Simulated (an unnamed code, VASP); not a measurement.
**YN: VASP beside the unnamed code**

Wanted: the spread between two codes on one cell, functional and k mesh.

Program: the unnamed code. Level of theory: plane waves, with VASP 6.6.1 beside it; single point at PBE. Results are calculated unless marked as measured.

### 1. Set-up

The structure is cubic, space group Fm-3m (No. 225). Conventional cell: a = 4.877 Å, b = 4.877 Å, c = 4.877 Å, α = 90.00°, β = 90.00°, γ = 90.00°. Nearest to Y lie 6 N at 2.44 Å. Nearest to N lie 6 Y at 2.44 Å. Farther neighbours and most contacts between anions are not listed.

Coordinates:

```
Y N
1.0
     0.00000    2.43850    2.43850
     2.43850    0.00000    2.43850
     2.43850    2.43850    0.00000
Y N
1 1
Direct
  0.00000 0.00000 0.00000
  0.50000 0.50000 0.50000
```

### 2. VASP: single point, PBE

A single point gives forces, pressure and levels at one fixed geometry, so differences don't come from the geometry; what else differs is listed under the comparison.

Lines of VASP's logs that name or quote its potential files are left out.

The input, INCAR:

```
SYSTEM = YN
PREC = Accurate
ENCUT = 520
EDIFF = 1E-07
NELM = 100
ISMEAR = 0
SIGMA = 0.01
LREAL = .FALSE.
ALGO = Normal
GGA = PE
NBANDS = 14
LORBIT = 11
LWAVE = .FALSE.
LCHARG = .FALSE.
KPAR = 2
```

The input, POSCAR:

```
YN
1.0
    0.0000000000      2.4385000000      2.4385000000
    2.4385000000      0.0000000000      2.4385000000
    2.4385000000      2.4385000000      0.0000000000
Y N
1 1
Direct
    0.0000000000      0.0000000000      0.0000000000
    0.5000000000      0.5000000000      0.5000000000
```

The input, KPOINTS:

```
Automatic mesh
0
Gamma
7 7 7
0 0 0
```

Potentials, in the order of the species: Y_sv and N (PBE family, release 64).

The run is started by

```sh
$ mpirun -np 2 vasp_std
```

Numbers of over 12 decimals in the logs are rounded to 6 here.

The log of the run:

```text
[banner, memory and clock lines left out]
running    2 mpi-ranks, on    1 nodes
 distrk:  each k-point on    1 cores,    2 groups
 distr:  one band on    1 cores,    1 groups

 POSCAR found type information on POSCAR Y N
 POSCAR found :  2 types and       2 ions
 LDA part: xc-table for (Slater+PW92), standard interpolation
 POSCAR, INCAR and KPOINTS ok, starting setup
 FFT: planning ... GRIDC
 FFT: planning ... GRID_SOFT
 FFT: planning ... GRID
 WAVECAR not read
 entering main loop
       N       E                     dE             d eps       ncg     rms          rms(c)
DAV:   1     0.538174472430E+02    0.53817E+02   -0.85295E+03   560   0.115E+03
DAV:   2    -0.187634651677E+02   -0.72581E+02   -0.65976E+02   732   0.240E+02
DAV:   3    -0.218456011440E+02   -0.30821E+01   -0.30667E+01   666   0.417E+01
DAV:   4    -0.219158149278E+02   -0.70214E-01   -0.70190E-01   658   0.629E+00
DAV:   5    -0.219188007265E+02   -0.29858E-02   -0.29857E-02   716   0.101E+00    0.314E+01
DAV:   6    -0.184344408165E+02    0.34844E+01   -0.10111E+01   634   0.265E+01    0.335E+01
DAV:   7    -0.182457286378E+02    0.18871E+00   -0.86313E-01   658   0.707E+00    0.242E+01
DAV:   8    -0.182412922141E+02    0.44364E-02   -0.28247E-01   780   0.475E+00    0.971E+00
DAV:   9    -0.182200625654E+02    0.21230E-01   -0.36653E-02   662   0.188E+00    0.135E+00
DAV:  10    -0.182205623342E+02   -0.49977E-03   -0.24678E-03   662   0.431E-01    0.478E-01
DAV:  11    -0.182206177572E+02   -0.55423E-04   -0.15489E-04   634   0.118E-01    0.127E-01
DAV:  12    -0.182206209153E+02   -0.31581E-05   -0.27917E-05   642   0.404E-02    0.130E-02
DAV:  13    -0.182206214971E+02   -0.58182E-06   -0.99906E-07   806   0.989E-03    0.615E-03
DAV:  14    -0.182206214749E+02    0.22221E-07   -0.83632E-08   376   0.251E-03
   1 F= -.18220621E+02 E0= -.18220621E+02  d E =-.113279E-20
```

OUTCAR, selected parts (step 2):

```text
ion  position               nearest neighbor table
   1  0.000  0.000  0.000-   2 2.44   2 2.44   2 2.44   2 2.44   2 2.44   2 2.44
   2  0.500  0.500  0.500-   1 2.44   1 2.44   1 2.44   1 2.44   1 2.44   1 2.44

  LATTYP: Found a face centered cubic cell.
 ALAT       =     4.8770000000

 Subroutine GETGRP returns: Found 48 space group operations
 (whereof 48 operations were pure point group operations)

The static configuration has the point symmetry O_h .

 Found     20 irreducible k-points:

   k-points           NKPTS =     20   k-points in BZ     NKDIM =     20   number of bands    NBANDS=     14

   dimension x,y,z NGX =    28 NGY =   28 NGZ =   28
   dimension x,y,z NGXF=    56 NGYF=   56 NGZF=   56

   ENCUT  =  520.0 eV  38.22 Ry    6.18 a.u.   6.41  6.41  6.41*2*pi/ulx,y,z

   NELECT =      16.0000    total number of electrons

 k-points in reciprocal lattice and weights: Automatic mesh
   0.00000000  0.00000000  0.00000000       0.003
   0.14285714  0.00000000  0.00000000       0.023
   0.28571429  0.00000000  0.00000000       0.023
   0.42857143  0.00000000  0.00000000       0.023
   0.14285714  0.14285714  0.00000000       0.017
   0.28571429  0.14285714  0.00000000       0.070
   0.42857143  0.14285714  0.00000000       0.070
  -0.42857143  0.14285714  0.00000000       0.070
  -0.28571429  0.14285714  0.00000000       0.070
[...]
-0.42857143  0.42857143  0.14285714       0.070
  -0.28571429  0.42857143  0.14285714       0.070

 average (electrostatic) potential at core
       1 -34.5263       2 -62.5864

 E-fermi :   4.2669

 k-point     1 :       0.0000    0.0000    0.0000
  band No.  band energies     occupation
    ...
      4     -16.2413      2.00000
      5      -8.7281      2.00000
      6       4.2050      2.00000
      7       4.2050      2.00000
      8       4.2050      2.00000
      9       7.3489      0.00000
     10       7.3489      0.00000
     11       7.3489      0.00000
     12       8.4214      0.00000
     13       9.3471      0.00000
    ...

 k-point     2 :       0.1429    0.0000    0.0000
  band No.  band energies     occupation
    ...
      4     -16.2577      2.00000
      5      -8.3806      2.00000
      6       3.0797      2.00000
      7       3.5773      2.00000
      8       3.5773      2.00000
      9       7.4950      0.00000
     10       7.8346      0.00000
     11       7.8346      0.00000
     12       9.4927      0.00000
     13      10.3249      0.00000
    ...

 k-point     3 :       0.2857    0.0000    0.0000
  band No.  band energies     occupation
    ...
      4     -16.2939      2.00000
      5      -7.6268      2.00000
      6       1.3627      2.00000
      7       2.6001      2.00000
      8       2.6001      2.00000
      9       8.1088      0.00000
     10       9.0480      0.00000
     11       9.0480      0.00000
     12      11.1730      0.00000
     13      12.3201      0.00000
    ...

  Total        0.5146789      0.5146789      0.5146789      0.0000000      0.0000000      0.0000000
  in kB       28.4347020     28.4347020     28.4347020      0.0000000      0.0000000      0.0000000
  external PRESSURE =      28.4347020 kB  Pullay stress =       0.0000000 kB

  energy-cutoff  :      520.00
  volume of cell :       29.00
      direct lattice vectors                 reciprocal lattice vectors
     0.000000000  2.438500000  2.438500000    -0.205044084  0.205044084  0.205044084
     2.438500000  0.000000000  2.438500000     0.205044084 -0.205044084  0.205044084
     2.438500000  2.438500000  0.000000000     0.205044084  0.205044084 -0.205044084

 POSITION                                       TOTAL-FORCE (eV/Angst)
 -----------------------------------------------------------------------------------
      0.00000      0.00000      0.00000         0.000000      0.000000      0.000000
      2.43850      2.43850      2.43850        -0.000000      0.000000     -0.000000
 -----------------------------------------------------------------------------------
    total drift:                                0.000000      0.000000      0.000000

  FREE ENERGIE OF THE ION-ELECTRON SYSTEM (eV)
  ---------------------------------------------------
  free  energy   TOTEN  =       -18.2206214749 eV

  energy  without entropy=      -18.2206214749  energy(sigma->0) =      -18.22062147

 total charge
# of ion       s       p       d       f       tot
--------------------------------------------------
    1        2.195   6.548   1.072   0.096   9.910
    2        1.245   2.419   0.000   0.000   3.663
--------------------------------------------------
tot          3.440   8.966   1.072   0.096  13.573

[... 3 further parts left out ...]
```

The run ends at a pressure of 2.84 GPa.

### 3. The unnamed code: single point, PBE

The unnamed code runs on its default PAW (the set named soft_2) files.

The same cell, functional, mesh and smearing now go to the unnamed code, which takes its cutoff from its data sets.

The input, input.yaml:

```yaml
crystal:
  lattice:
    - [0.0, 2.4385, 2.4385]
    - [2.4385, 0.0, 2.4385]
    - [2.4385, 2.4385, 0.0]
  atoms:
    - { symbol: "Y", position: [0.0, 0.0, 0.0] }
    - { symbol: "N", position: [0.5, 0.5, 0.5] }
hamiltonian:
  xc: pbe
  pseudopotentials: { kind: paw }
kpoints:
  mp_grid: { grid: [7, 7, 7] }
scf:
  occupations: { method: gaussian, width: 0.01 }
  n_extra_bands: 4
output:
  forces: true
  stress: true
  eigenvalues: true
```

The run is started by

```sh
$ dft run input.yaml --threads 2 --pin off --max-ram 4608MiB --backend cpu --events-out ev --progress --plain --runs-dir out
```

The log of the run:

```text
scf.n_extra_bands = 4 over 8 filled bands (N_el = 16.0): the run solves 12 bands
Engine: dft, aarch64-unknown-linux-gnu
Pseudopotentials: kind: paw
Pseudopotential: Y, paw, valence charge 11, recommended cutoff 420 eV (normal), Y.paw
Pseudopotential: N, paw, valence charge 5, recommended cutoff 420 eV (normal), N.paw
Functional definition: PBE
  parameter kappa = 0.804
  parameter beta = 0.066725
  exchange = pbe_x(kappa = kappa, mu = beta*pi^2/3)
  correlation = pbe_c(beta = beta)
Crystal: 2 atoms, lattice volume = 29.000 Å³
Basis set: ecut = 420 eV, 537 PW (Γ), exchange–correlation on 48×48×48 points (8 copies of the dense FFT grid, shifted against one another)
Bands: 12, of which v1, the nominal top of the filled ones, is band 8 counted from 1 (7 counted from 0)
Symmetry: 48 space group operations
Space group: Fm-3m (ITA 225), of the structure as read, at distance tolerance 3.1e-5 Å
k-points: 20 of 343
Non-local potential: Y, projectors of the file, l = 0: 3, l = 1: 2, l = 2: 2, l = 3: 1
Non-local potential: N, projectors of the file, l = 0: 2, l = 1: 2, l = 2: 1
PAW form: soft (Blöchl's): semilocal exchange-correlation on the pseudo side does not see the compensation charge
PAW one-centre angular grid: Y, 590 points (default); XC on 64 Gauss nodes
PAW one-centre angular grid: N, 110 points (default); XC on 64 Gauss nodes
Initial density: superposition of atomic densities (neutral atoms: chi_scale 0, normalization atom), corrected by the library's trained network
Initial wavefunctions: pseudopotential atomic-orbital guess
Functional: x = pbe(κ = 0.804, μ = 0.219515), c = pbe(β = 0.066725)
SCF iter   1: F=—  HF=-4236.072142 eV  |F-HF|=—  |Δ(HF+E_count)|=         —  Δρ=7.06e-4  dr2=1.82e-4  ethr=1.77e-3  ⟨swp⟩=5.8  Hψ=1283  notcnv=0
preconditioner: auto → none  [insulator: Δε(μ)=0.280 eV  Ē_g=17.028 eV  σ=0.010 eV  W_gap=1.00  n_scr=8 (ndim 8)  ℏωp=25.8 eV  f_vac=0.000  D(μ)=0.00/eV (n_scr^D=0)  ε∞_Penn≈3.3]
SCF iter   2: F=—  HF=-4236.072015 eV  |F-HF|=—  |Δ(HF+E_count)|=   1.27e-4  Δρ=2.38e-4  dr2=8.80e-6  ethr=1.14e-6  ⟨swp⟩=2.4  Hψ=664  notcnv=0
SCF iter   3: F=—  HF=-4236.072029 eV  |F-HF|=—  |Δ(HF+E_count)|=   1.41e-5  Δρ=9.39e-5  dr2=9.16e-7  ethr=5.50e-8  ⟨swp⟩=2.1  Hψ=312  notcnv=0
iter 4 did not close the SCF: its close was put off for the readings that it lacked (scf_convergence_deferred on its scf_iter line)
SCF iter   4: F=-4236.072033 eV  HF=-4236.072032 eV  |F-HF|=6.74e-8  |Δ(HF+E_count)|=   3.27e-6  Δρ=1.44e-5  dr2=2.29e-8  ethr=5.73e-9  ⟨swp⟩=2.5  Hψ=364  notcnv=0
iter 5 did not close the SCF: its close was put off for the readings that it lacked (scf_convergence_deferred on its scf_iter line)
SCF iter   5: F=-4236.072033 eV  HF=-4236.072033 eV  |F-HF|=7.37e-10  |Δ(HF+E_count)|=   7.26e-8  Δρ=2.60e-6  dr2=8.18e-10  ethr=1.43e-10  ⟨swp⟩=2.5  Hψ=377  notcnv=0
SCF iter   6: F=-4236.072033 eV  HF=-4236.072033 eV  |F-HF|=9.09e-13  |Δ(HF+E_count)|=  9.90e-10  Δρ=1.24e-7  dr2=2.70e-12  ethr=5.11e-12  ⟨swp⟩=1.0  Hψ=703  notcnv=0
SCF 1 converged in 6 iterations: F = -4236.072033 eV  dr2 = 2.70e-12
  greatest PAW one-centre occupation: 0.993 electrons in one spin orbital (limit 2), on the Y atom at site 0 (counted from 0), in its partial waves of l = 0
SCF converged after 6 iterations
Free energy (F): -4236.072033 eV
Harris-Foulkes:  -4236.072033 eV  (|F-HF|=9.09e-13)
Internal energy: -4236.072033 eV  (E = F + TS)
E sigma→0 (E₀):  -4236.072033 eV
Fermi energy:    12.215865 eV
--- Per-component energies (eV) ---
  E_band       = -48.101361
  E_kinetic    = 437.882550
  E_local      = -600.808865  (includes V_loc(G=0)·N_el)
  E_nonlocal   = 94.791666
  E_hartree    = 185.264516
  E_xc         = -235.856303
  E_vxc        = -278.686496  (∫ρ·V_xc dr)
  E_paw        = -2952.175391  (= ΣΔE_a)
  E_vpaw       = -71.809322  (= ΣTr[D̂ρ^β])
  E_aug_tail   = 0.000095  (compensation charges beyond the density's cutoff)
  E_ewald      = -1165.170300
  E_smearing   = -0.000000  (= −TS)
  E_closure    = -0.000000  (closes the sum)
  Σ components = -4236.072033   (vs F -4236.072033, Δ=0.00e0)
--- Forces (eV/Å), atoms counted from 1 ---
  atom   1  Y     -0.00000000     0.00000000    -0.00000000
  atom   2  N      0.00000000    -0.00000000     0.00000000
  max |Σ_I F_I| component: 1.07e-29 eV/Å
--- Stress (GPa, compression-positive) ---
        3.031022       0.000000      -0.000000
        0.000000       3.031022      -0.000000
        0.000000      -0.000000       3.031022
  P = ⅓ Tr σ = 3.0310 GPa (30.310 kbar)
--- Band table (eV; the first three rows and the last of 20) ---
  k-point 0: bands = [... 4 lower, -0.8275, 12.0805, 12.0805, 12.0805, 15.2282, 15.2282, 15.2282, 16.3144]
  k-point 1: bands = [... 4 lower, -0.4842, 10.9591, 11.4519, 11.4519, 15.3754, 15.7142, 15.7142, 17.3809]
  k-point 2: bands = [... 4 lower, 0.2598, 9.2479, 10.4736, 10.4736, 15.9890, 16.9279, 16.9279, 19.0519]
  k-point 19: bands = [... 4 lower, 0.1362, 9.7363, 10.5062, 10.5396, 15.5602, 16.8754, 19.6182, 19.7293]
```

Elapsed: 0.81 s, on 2 threads of Arm Neoverse N1, shared host; peak memory 0.27 GiB.

In the SCF lines HF is the Harris–Foulkes energy and dr2 the Hartree energy of the density residual, in eV; the loop may stop once dr2 is under the threshold and the program's other checks hold. Hψ counts applications of the Hamiltonian.

The run ends at a pressure of 3.03 GPa.

### 4. Comparison

Known differences besides the potentials themselves: the cutoff is 420 eV in the unnamed code and 520 eV in VASP; VASP leaves aspherical gradient terms in its spheres out (LASPH is not set), the unnamed code keeps them. Total energies have different zeros and are not compared.

The two programs side by side:

```
                                        quantity  unnamed  VASP  difference
                                  pressure (GPa)    3.03   2.84       +0.19
pressure without the unnamed code's Pulay correction (GPa)    2.75   2.84       -0.09
                          gap on the k mesh (eV)   0.271  0.268      +0.003
```

A gap on the mesh is an upper bound, since the band edges may lie between its points. The unnamed code's pressure holds a Pulay correction of 0.28 GPa; VASP's holds none.

### 5. What came out

```json
{"difference in gap on the k mesh (single point, PBE)": "0.0030 eV"}
```

In words: The difference in gap on the k mesh is 0.0030 eV (single point, PBE), within the 0.08 eV picked in this series as the mark of a large difference. Such differences can come from data sets, numerical settings and the points named under the comparisons, not from the functional's error against experiment.

[Lines on the potential files, build, host, timing and source positions are cut from VASP's logs without a mark.]

[Logs are printed without paths, hosts, clocks, repeated set-up lines and the standing remarks that a program may print on its own settings, such as how far it seeks lower states.]

[Hosts, paths, dates, database ids (printed as entryN), source tags and the programs' standing remarks are cut or masked in the printed files.]
